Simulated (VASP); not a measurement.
## BaAs2Pd2: how cutoff and mesh change the relaxed cell

How far does the relaxed cell of BaAs2Pd2 depend on cutoff and k mesh? The starting structure is a computed structure from the Materials Project. The first relaxation on each setting starts from this cell expanded by 3 % in volume.

Calculated with VASP 6.6.1; Kohn-Sham DFT with plane waves and PAW; PBEsol.

### 1. The starting structure

It takes space group P4/mmm (No. 123, tetragonal). The conventional cell has a = 4.376 Å, b = 4.376 Å, c = 5.785 Å, α = 90.00°, β = 90.00°, γ = 90.00°. Ba has 8 As at 3.48 Å and 8 Pd at 3.63 Å nearest. Pd has 4 As at 2.55 Å and 4 Pd at 3.09 Å and 4 Ba at 3.63 Å nearest. As has 4 Pd at 2.55 Å and 2 As at 2.60 to 3.19 Å and 4 Ba at 3.48 Å nearest. Farther neighbours are not listed.

As a file:

```cif
data_structure
_symmetry_space_group_name_H-M 'P 1'
_symmetry_Int_Tables_number 1
_cell_length_a 4.3761
_cell_length_b 4.3761
_cell_length_c 5.7855
_cell_angle_alpha 90.000
_cell_angle_beta 90.000
_cell_angle_gamma 90.000
_cell_volume 110.80
loop_
_atom_site_label
_atom_site_type_symbol
_atom_site_fract_x
_atom_site_fract_y
_atom_site_fract_z
_atom_site_occupancy
Ba1 Ba 0.00000 0.00000 0.00000 1
Pd2 Pd 0.00000 0.50000 0.50000 1
Pd3 Pd 0.50000 0.00000 0.50000 1
As4 As 0.50000 0.50000 0.27529 1
As5 As 0.50000 0.50000 0.72471 1
```

### 2. Reference relaxation

This run starts from the cell of an earlier relaxation, which isn't shown; the restart sets up the plane waves anew.

INCAR reads:

```
SYSTEM = BaAs2Pd2
PREC = Accurate
ENCUT = 450
EDIFF = 1E-06
NELM = 100
ISMEAR = 1
SIGMA = 0.15
LREAL = .FALSE.
ALGO = Normal
GGA = PS
NBANDS = 26
LASPH = .TRUE.
LORBIT = 11
LWAVE = .FALSE.
LCHARG = .FALSE.
KPAR = 8
IBRION = 2
NSW = 50
ISIF = 3
EDIFFG = -0.006
```

POSCAR reads:

```
BaAs2Pd2
1.0
    4.3412011560      0.0000000000      0.0000000000
    0.0000000000      4.3412011560      0.0000000000
    0.0000000000      0.0000000000      5.6152693627
Ba Pd As
1 2 2
Direct
    0.0000000000      0.0000000000      0.0000000000
    0.0000000000      0.5000000000      0.5000000000
    0.5000000000      0.0000000000      0.5000000000
    0.5000000000      0.5000000000      0.2591978440
    0.5000000000      0.5000000000      0.7408021560
```

KPOINTS reads:

```
Automatic mesh
0
Gamma
8 8 6
0 0 0
```

PAW data sets: Ba_sv, Pd and As (PBE family, release 64).

Run with:

```console
> mpirun -np 8 vasp_std
```

The log of the run:

```text
[banner, memory and clock lines left out]
running    8 mpi-ranks, on    1 nodes
 distrk:  each k-point on    1 cores,    8 groups
 distr:  one band on    1 cores,    1 groups

 POSCAR found type information on POSCAR BaPdAs
 POSCAR found :  3 types and       5 ions
|                                                                             |
|           W    W    AA    RRRRR   N    N  II  N    N   GGGG   !!!           |
|           W    W   A  A   R    R  NN   N  II  NN   N  G    G  !!!           |
|           W    W  A    A  R    R  N N  N  II  N N  N  G       !!!           |
|           W WW W  AAAAAA  RRRRR   N  N N  II  N  N N  G  GGG   !            |
|           WW  WW  A    A  R   R   N   NN  II  N   NN  G    G                |
|           W    W  A    A  R    R  N    N  II  N    N   GGGG   !!!           |
|                                                                             |
|     For optimal performance we recommend to set                             |
|       NCORE = 2 up to number-of-cores-per-socket                            |
|     NCORE specifies how many cores store one orbital (NPAR=cpu/NCORE).      |
|     This setting can greatly improve the performance of VASP for DFT.       |
|     The default, NCORE=1 might be grossly inefficient on modern             |
|     multi-core architectures or massively parallel machines. Do your        |
|     Unfortunately you need to use the default for GW and RPA                |
|     calculations (for HF NCORE is supported but not extensively tested      |
|     yet).                                                                   |
|                                                                             |

|                                                                             |
|               ----> ADVICE to this user running VASP <----                  |
|                                                                             |
|     You enforced a specific xc type in the INCAR file but a different       |
|     [... a line on the potential file left out ...]
|     I HOPE YOU KNOW WHAT YOU ARE DOING!                                     |
|                                                                             |

 LDA part: xc-table for (Slater+PW92), standard interpolation
 POSCAR, INCAR and KPOINTS ok, starting setup
 FFT: planning ... GRIDC
 FFT: planning ... GRID_SOFT
 FFT: planning ... GRID
 WAVECAR not read
 entering main loop
       N       E                     dE             d eps       ncg     rms          rms(c)
DAV:   1     0.212114669366E+03    0.21211E+03   -0.17244E+04  3120   0.125E+03
DAV:   2    -0.162506623711E+02   -0.22837E+03   -0.22159E+03  3620   0.259E+02
DAV:   3    -0.286436503528E+02   -0.12393E+02   -0.12188E+02  4076   0.576E+01
DAV:   4    -0.288953506418E+02   -0.25170E+00   -0.25095E+00  4318   0.781E+00
DAV:   5    -0.289003868359E+02   -0.50362E-02   -0.50342E-02  4260   0.924E-01    0.118E+01
DAV:   6    -0.284851155044E+02    0.41527E+00   -0.79411E+00  3778   0.194E+01    0.647E+00
DAV:   7    -0.281348573478E+02    0.35026E+00   -0.15295E+00  3756   0.101E+01    0.386E+00
DAV:   8    -0.281188040843E+02    0.16053E-01   -0.26488E-01  3812   0.267E+00    0.972E-01
DAV:   9    -0.281010066574E+02    0.17797E-01   -0.76189E-02  3598   0.204E+00    0.209E-01
DAV:  10    -0.281011279257E+02   -0.12127E-03   -0.75951E-03  3594   0.379E-01    0.987E-02
DAV:  11    -0.281011440110E+02   -0.16085E-04   -0.33337E-04  4042   0.119E-01    0.417E-02
DAV:  12    -0.281011287982E+02    0.15213E-04   -0.71524E-05  3772   0.637E-02    0.131E-02
DAV:  13    -0.281011302256E+02   -0.14273E-05   -0.78918E-06  3606   0.147E-02    0.683E-03
DAV:  14    -0.281011293505E+02    0.87504E-06   -0.14775E-06  2730   0.625E-03
   1 F= -.28101129E+02 E0= -.28103689E+02  d E =-.281011E+02
 curvature:   0.00 expect dE= 0.000E+00 dE for cont linesearch  0.000E+00
 trial: gam= 0.00000 g(F)=  0.129E-05 g(S)=  0.160E-05 ort = 0.000E+00 (trialstep = 0.100E+01)
 search vector abs. value=  0.289E-05
 reached required accuracy - stopping structural energy minimisation
```

Run time: 9.8 s. Hardware: 8 MPI ranks of Intel Xeon 6975P-C (Granite Rapids), shared host; peak memory 2.3 GiB; 73 s of CPU time.

Lines that name or quote the potential files are left out of all logs, and their timing lines are given in words.

Parts of OUTCAR (step 2):

```text
ion  position               nearest neighbor table
   1  0.000  0.000  0.000-   4 3.40   5 3.40   4 3.40   5 3.40   4 3.40   5 3.40   4 3.40   5 3.40
                             3 3.55   2 3.55   3 3.55   2 3.55   3 3.55   3 3.55   2 3.55   2 3.55
   2  0.000  0.500  0.500-   4 2.56   5 2.56   4 2.56   5 2.56   3 3.07   3 3.07   3 3.07   3 3.07
                             1 3.55   1 3.55   1 3.55   1 3.55
   3  0.500  0.000  0.500-   4 2.56   5 2.56   4 2.56   5 2.56   2 3.07   2 3.07   2 3.07   2 3.07
                             1 3.55   1 3.55   1 3.55   1 3.55
   4  0.500  0.500  0.259-   2 2.56   3 2.56   3 2.56   2 2.56   5 2.70   5 2.91   1 3.40   1 3.40
                             1 3.40   1 3.40
   5  0.500  0.500  0.741-   2 2.56   3 2.56   3 2.56   2 2.56   4 2.70   4 2.91   1 3.40   1 3.40
                             1 3.40   1 3.40

  LATTYP: Found a simple tetragonal cell.
 ALAT       =     4.3412011560
 C/A-ratio  =     1.2934828774

 Subroutine GETGRP returns: Found 16 space group operations
 (whereof 16 operations were pure point group operations)

The static configuration has the point symmetry D_4h.

 Found     60 irreducible k-points:

   k-points           NKPTS =     60   k-points in BZ     NKDIM =     60   number of bands    NBANDS=     26

   dimension x,y,z NGX =    30 NGY =   30 NGZ =   40
   dimension x,y,z NGXF=    60 NGYF=   60 NGZF=   80

   ENCUT  =  450.0 eV  33.07 Ry    5.75 a.u.   7.51  7.51  9.71*2*pi/ulx,y,z

   NELECT =      40.0000    total number of electrons

 k-points in reciprocal lattice and weights: Automatic mesh
   0.00000000  0.00000000  0.00000000       0.003
   0.12500000  0.00000000  0.00000000       0.010
   0.25000000  0.00000000  0.00000000       0.010
   0.37500000  0.00000000  0.00000000       0.010
   0.50000000  0.00000000  0.00000000       0.005
   0.12500000  0.12500000  0.00000000       0.010
   0.25000000  0.12500000  0.00000000       0.021
   0.37500000  0.12500000  0.00000000       0.021
   0.50000000  0.12500000  0.00000000       0.010
[...]
0.50000000  0.37500000  0.50000000       0.010
   0.50000000  0.50000000  0.50000000       0.003

 average (electrostatic) potential at core
       1 -33.3833       2 -74.2831       3 -74.2831       4 -48.5488       5 -48.5488

 E-fermi :   5.9610

 k-point     1 :       0.0000    0.0000    0.0000
  band No.  band energies     occupation
    ...
     15       3.7823      2.00000
     16       3.7823      2.00000
     17       3.8179      2.00000
     18       4.1870      2.00000
     19       5.1038      2.00000
     20       7.1791     -0.00000
     21       8.4719     -0.00000
     22       8.4719     -0.00000
     23       8.6483     -0.00000
     24      10.2229      0.00000
    ...

 k-point     2 :       0.1250    0.0000    0.0000
  band No.  band energies     occupation
    ...
     15       3.7369      2.00000
     16       3.7849      2.00000
     17       3.8435      2.00000
     18       4.4247      2.00000
     19       5.1480      2.00000
     20       7.4103     -0.00000
     21       7.8280     -0.00000
     22       8.5153     -0.00000
     23       8.9953      0.00000
     24       9.6049      0.00000
    ...

 k-point     3 :       0.2500    0.0000    0.0000
  band No.  band energies     occupation
    ...
     15       3.6191      2.00000
     16       3.7527      2.00000
     17       3.7929      2.00000
     18       4.5390      2.00000
     19       5.1373      2.00000
     20       6.7656     -0.00000
     21       7.7922     -0.00000
     22       8.5596     -0.00000
     23       8.6384     -0.00000
     24       9.7637      0.00000
    ...

  Total        0.0087980      0.0087980      0.0033246      0.0000000      0.0000000     -0.0000000
  in kB        0.1332002      0.1332002      0.0503339      0.0000000      0.0000000     -0.0000000
  external PRESSURE =       0.1055781 kB  Pullay stress =       0.0000000 kB

  energy-cutoff  :      450.00
  volume of cell :      105.83
      direct lattice vectors                 reciprocal lattice vectors
     4.341201156  0.000000000  0.000000000     0.230350994  0.000000000  0.000000000
     0.000000000  4.341201156  0.000000000     0.000000000  0.230350994  0.000000000
     0.000000000  0.000000000  5.615269363     0.000000000  0.000000000  0.178085847

 POSITION                                       TOTAL-FORCE (eV/Angst)
 -----------------------------------------------------------------------------------
      0.00000      0.00000      0.00000         0.000000      0.000000      0.000000
      0.00000      2.17060      2.80763         0.000000      0.000000      0.000000
      2.17060      0.00000      2.80763         0.000000      0.000000      0.000000
      2.17060      2.17060      1.45547         0.000000     -0.000000      0.003659
      2.17060      2.17060      4.15980         0.000000      0.000000     -0.003659
 -----------------------------------------------------------------------------------
    total drift:                                0.000000     -0.000000     -0.000000

  FREE ENERGIE OF THE ION-ELECTRON SYSTEM (eV)
  ---------------------------------------------------
  free  energy   TOTEN  =       -28.1011293505 eV

  energy  without entropy=      -28.1088086007  energy(sigma->0) =      -28.10368910

 reached required accuracy - stopping structural energy minimisation

 total charge
# of ion       s       p       d       tot
------------------------------------------
    1        2.008   5.588   0.356   7.951
    2        0.439   0.453   8.610   9.502
    3        0.439   0.453   8.610   9.502
    4        1.235   1.463   0.064   2.762
    5        1.235   1.463   0.064   2.762
--------------------------------------------------
tot          5.356   9.420  17.703  32.480

[... 3 further parts left out ...]
```

The PAW data sets were made with PBE, which is usual practice but a small mismatch for other functionals. The run keeps the 16 symmetry operations of its start, so it cannot find a distortion of lower symmetry.

The reference relaxation ends at 21.165 Å³ an atom.

### 3. Relaxation with a cutoff of 250 eV

Against step 2 the input has ENCUT = 250. This run starts from the cell of an earlier relaxation, which isn't shown; the restart sets up the plane waves anew.

INCAR, as its differences from that of step 2:

```diff
@@ -2,3 +2,3 @@
 PREC = Accurate
-ENCUT = 450
+ENCUT = 250
 EDIFF = 1E-06
```

POSCAR reads:

```
BaAs2Pd2
1.0
    4.3346886619      0.0000000000      0.0000000000
    0.0000000000      4.3346886619      0.0000000000
    0.0000000000      0.0000000000      5.6102291831
Ba Pd As
1 2 2
Direct
    0.0000000000      0.0000000000      0.0000000000
    0.0000000000      0.5000000000      0.5000000000
    0.5000000000      0.0000000000      0.5000000000
    0.5000000000      0.5000000000      0.2587247348
    0.5000000000      0.5000000000      0.7412752652
```

KPOINTS is that of step 2.

Run with:

```console
> mpirun -np 8 vasp_std
```

The log of the run:

```text
[banner, memory and clock lines left out]
running    8 mpi-ranks, on    1 nodes
[...]
[... a notice as in an earlier step ...]

 [... a notice as in an earlier step ...]

 LDA part: xc-table for (Slater+PW92), standard interpolation
 POSCAR, INCAR and KPOINTS ok, starting setup
[...]
entering main loop
       N       E                     dE             d eps       ncg     rms          rms(c)
DAV:   1     0.138473479655E+03    0.13847E+03   -0.12110E+04  3128   0.776E+02
DAV:   2    -0.221732977241E+02   -0.16065E+03   -0.15661E+03  3746   0.201E+02
DAV:   3    -0.287999999965E+02   -0.66267E+01   -0.65598E+01  4050   0.403E+01
DAV:   4    -0.289166205337E+02   -0.11662E+00   -0.11647E+00  4246   0.512E+00
[...]
DAV:  12    -0.281080181441E+02    0.15074E-04   -0.69984E-05  3792   0.610E-02    0.131E-02
DAV:  13    -0.281080196927E+02   -0.15486E-05   -0.76553E-06  3554   0.134E-02    0.690E-03
DAV:  14    -0.281080188115E+02    0.88125E-06   -0.13694E-06  2660   0.570E-03
   1 F= -.28108019E+02 E0= -.28110662E+02  d E =-.281080E+02
[... from here on, the cycles between the ionic steps are left out ...]
   2 F= -.28107785E+02 E0= -.28110339E+02  d E =0.233559E-03
   3 F= -.28109719E+02 E0= -.28112330E+02  d E =-.169991E-02
   4 F= -.28109717E+02 E0= -.28112325E+02  d E =-.169809E-02
   5 F= -.28110026E+02 E0= -.28112627E+02  d E =-.309017E-03
   6 F= -.28110230E+02 E0= -.28112776E+02  d E =-.512841E-03
   7 F= -.28110255E+02 E0= -.28112729E+02  d E =-.251506E-04
   8 F= -.28110263E+02 E0= -.28112761E+02  d E =-.329894E-04
   9 F= -.28110263E+02 E0= -.28112763E+02  d E =-.337091E-04
  10 F= -.28110265E+02 E0= -.28112690E+02  d E =-.142635E-05
  11 F= -.28110274E+02 E0= -.28112735E+02  d E =-.110332E-04
[...]
reached required accuracy - stopping structural energy minimisation
```

Run time: 22 s. Hardware: 8 MPI ranks; peak memory 1.7 GiB; 2.8 min of CPU time.

From OUTCAR (step 3):

```text
  Total       -0.0081975     -0.0081975     -0.0057685      0.0000000      0.0000000      0.0000000
  in kB       -0.1256666     -0.1256666     -0.0884306      0.0000000      0.0000000      0.0000000
  external PRESSURE =      -0.1132546 kB  Pullay stress =       0.0000000 kB

 POSITION                                       TOTAL-FORCE (eV/Angst)
 -----------------------------------------------------------------------------------
      0.00000      0.00000      0.00000         0.000000      0.000000      0.000000
     -0.00000      2.16336      2.79140         0.000000      0.000000      0.000000
      2.16336     -0.00000      2.79140         0.000000      0.000000      0.000000
      2.16336      2.16336      1.43654         0.000000      0.000000     -0.000959
      2.16336      2.16336      4.14627        -0.000000     -0.000000      0.000959
 -----------------------------------------------------------------------------------
    total drift:                                0.000000      0.000000     -0.000000

  FREE ENERGIE OF THE ION-ELECTRON SYSTEM (eV)
  ---------------------------------------------------
  free  energy   TOTEN  =       -28.1102744873 eV

  energy  without entropy=      -28.1176573220  energy(sigma->0) =      -28.11273543

[... 2 parts as in an earlier step ...]

[... 2 further parts left out ...]
[key lines of the parts left out:]
E-fermi :   6.0964
```

Logs of long relaxations may skip ionic steps without a mark.

With a cutoff of 250 eV the cell ends at 20.903 Å³ an atom, -1.24 % from the reference.

### 4. Relaxation with a 4×4×3 mesh

Against step 2 the input has a 4×4×3 mesh (also changed: KPAR and NCORE). This run starts from the cell of an earlier relaxation, which isn't shown; the restart sets up the plane waves anew.

INCAR, as its differences from that of step 3:

```diff
@@ -2,3 +2,3 @@
 PREC = Accurate
-ENCUT = 250
+ENCUT = 450
 EDIFF = 1E-06
@@ -15,3 +15,4 @@
 LCHARG = .FALSE.
-KPAR = 8
+KPAR = 4
+NCORE = 2
 IBRION = 2
```

POSCAR reads:

```
BaAs2Pd2
1.0
    4.3847920940      0.0000000000      0.0000000000
    0.0000000000      4.3847920940      0.0000000000
    0.0000000000      0.0000000000      5.4556785972
Ba Pd As
1 2 2
Direct
    0.0000000000      0.0000000000      0.0000000000
    0.0000000000      0.5000000000      0.5000000000
    0.5000000000      0.0000000000      0.5000000000
    0.5000000000      0.5000000000      0.2528908059
    0.5000000000      0.5000000000      0.7471091941
```

KPOINTS reads:

```
Automatic mesh
0
Gamma
4 4 3
0 0 0
```

Run with:

```console
> mpirun -np 8 vasp_std
```

The log of the run:

```text
[banner, memory and clock lines left out]
running    8 mpi-ranks, on    1 nodes
[...]
[... a notice as in an earlier step ...]

 LDA part: xc-table for (Slater+PW92), standard interpolation
 POSCAR, INCAR and KPOINTS ok, starting setup
[...]
entering main loop
       N       E                     dE             d eps       ncg     rms          rms(c)
DAV:   1     0.209313629722E+03    0.20931E+03   -0.17203E+04   624   0.125E+03
DAV:   2    -0.165341796037E+02   -0.22585E+03   -0.21943E+03   720   0.258E+02
DAV:   3    -0.286170083735E+02   -0.12083E+02   -0.11961E+02   816   0.571E+01
DAV:   4    -0.288499935377E+02   -0.23299E+00   -0.23260E+00   872   0.766E+00
[...]
DAV:  12    -0.280954562707E+02    0.20219E-04   -0.80459E-05   758   0.689E-02    0.114E-02
DAV:  13    -0.280954576750E+02   -0.14043E-05   -0.88612E-06   712   0.162E-02    0.479E-03
DAV:  14    -0.280954571134E+02    0.56159E-06   -0.64717E-07   424   0.411E-03
   1 F= -.28095457E+02 E0= -.28093312E+02  d E =-.280955E+02
[...]
reached required accuracy - stopping structural energy minimisation
```

The job ended after 3.2 s (8 MPI ranks; peak memory 1.4 GiB; 21 s of CPU time).

From OUTCAR (step 4):

```text
  Total       -0.0098633     -0.0098633      0.0141778      0.0000000      0.0000000      0.0000000
  in kB       -0.1506565     -0.1506565      0.2165575      0.0000000      0.0000000      0.0000000
  external PRESSURE =      -0.0282518 kB  Pullay stress =       0.0000000 kB

 POSITION                                       TOTAL-FORCE (eV/Angst)
 -----------------------------------------------------------------------------------
      0.00000      0.00000      0.00000        -0.000000     -0.000000      0.000000
      0.00000      2.19240      2.72784        -0.000000     -0.000000      0.000000
      2.19240      0.00000      2.72784        -0.000000     -0.000000      0.000000
      2.19240      2.19240      1.37969         0.000000      0.000000     -0.000648
      2.19240      2.19240      4.07599        -0.000000     -0.000000      0.000648
 -----------------------------------------------------------------------------------
    total drift:                                0.000000     -0.000000     -0.000000

  FREE ENERGIE OF THE ION-ELECTRON SYSTEM (eV)
  ---------------------------------------------------
  free  energy   TOTEN  =       -28.0954571134 eV

  energy  without entropy=      -28.0890229564  energy(sigma->0) =      -28.09331239

[... 1 part as in an earlier step ...]

[... 3 further parts left out ...]
[key lines of the parts left out:]
E-fermi :   5.9543
```

With a 4×4×3 mesh the cell ends at 20.979 Å³ an atom, -0.88 % from the reference, a by +1.0 % and c by -2.8 %.

(Continued in part 2 of 2.)

[Lines on the potential files, build, host, timing and source positions are cut from VASP's logs without a mark.]

[Logs are printed without paths, hosts, clocks, repeated set-up lines and the standing remarks that a program may print on its own settings, such as how far it seeks lower states.]

[Hosts, paths, dates, database ids (printed as entryN), source tags and the programs' standing remarks are cut or masked in the printed files.]
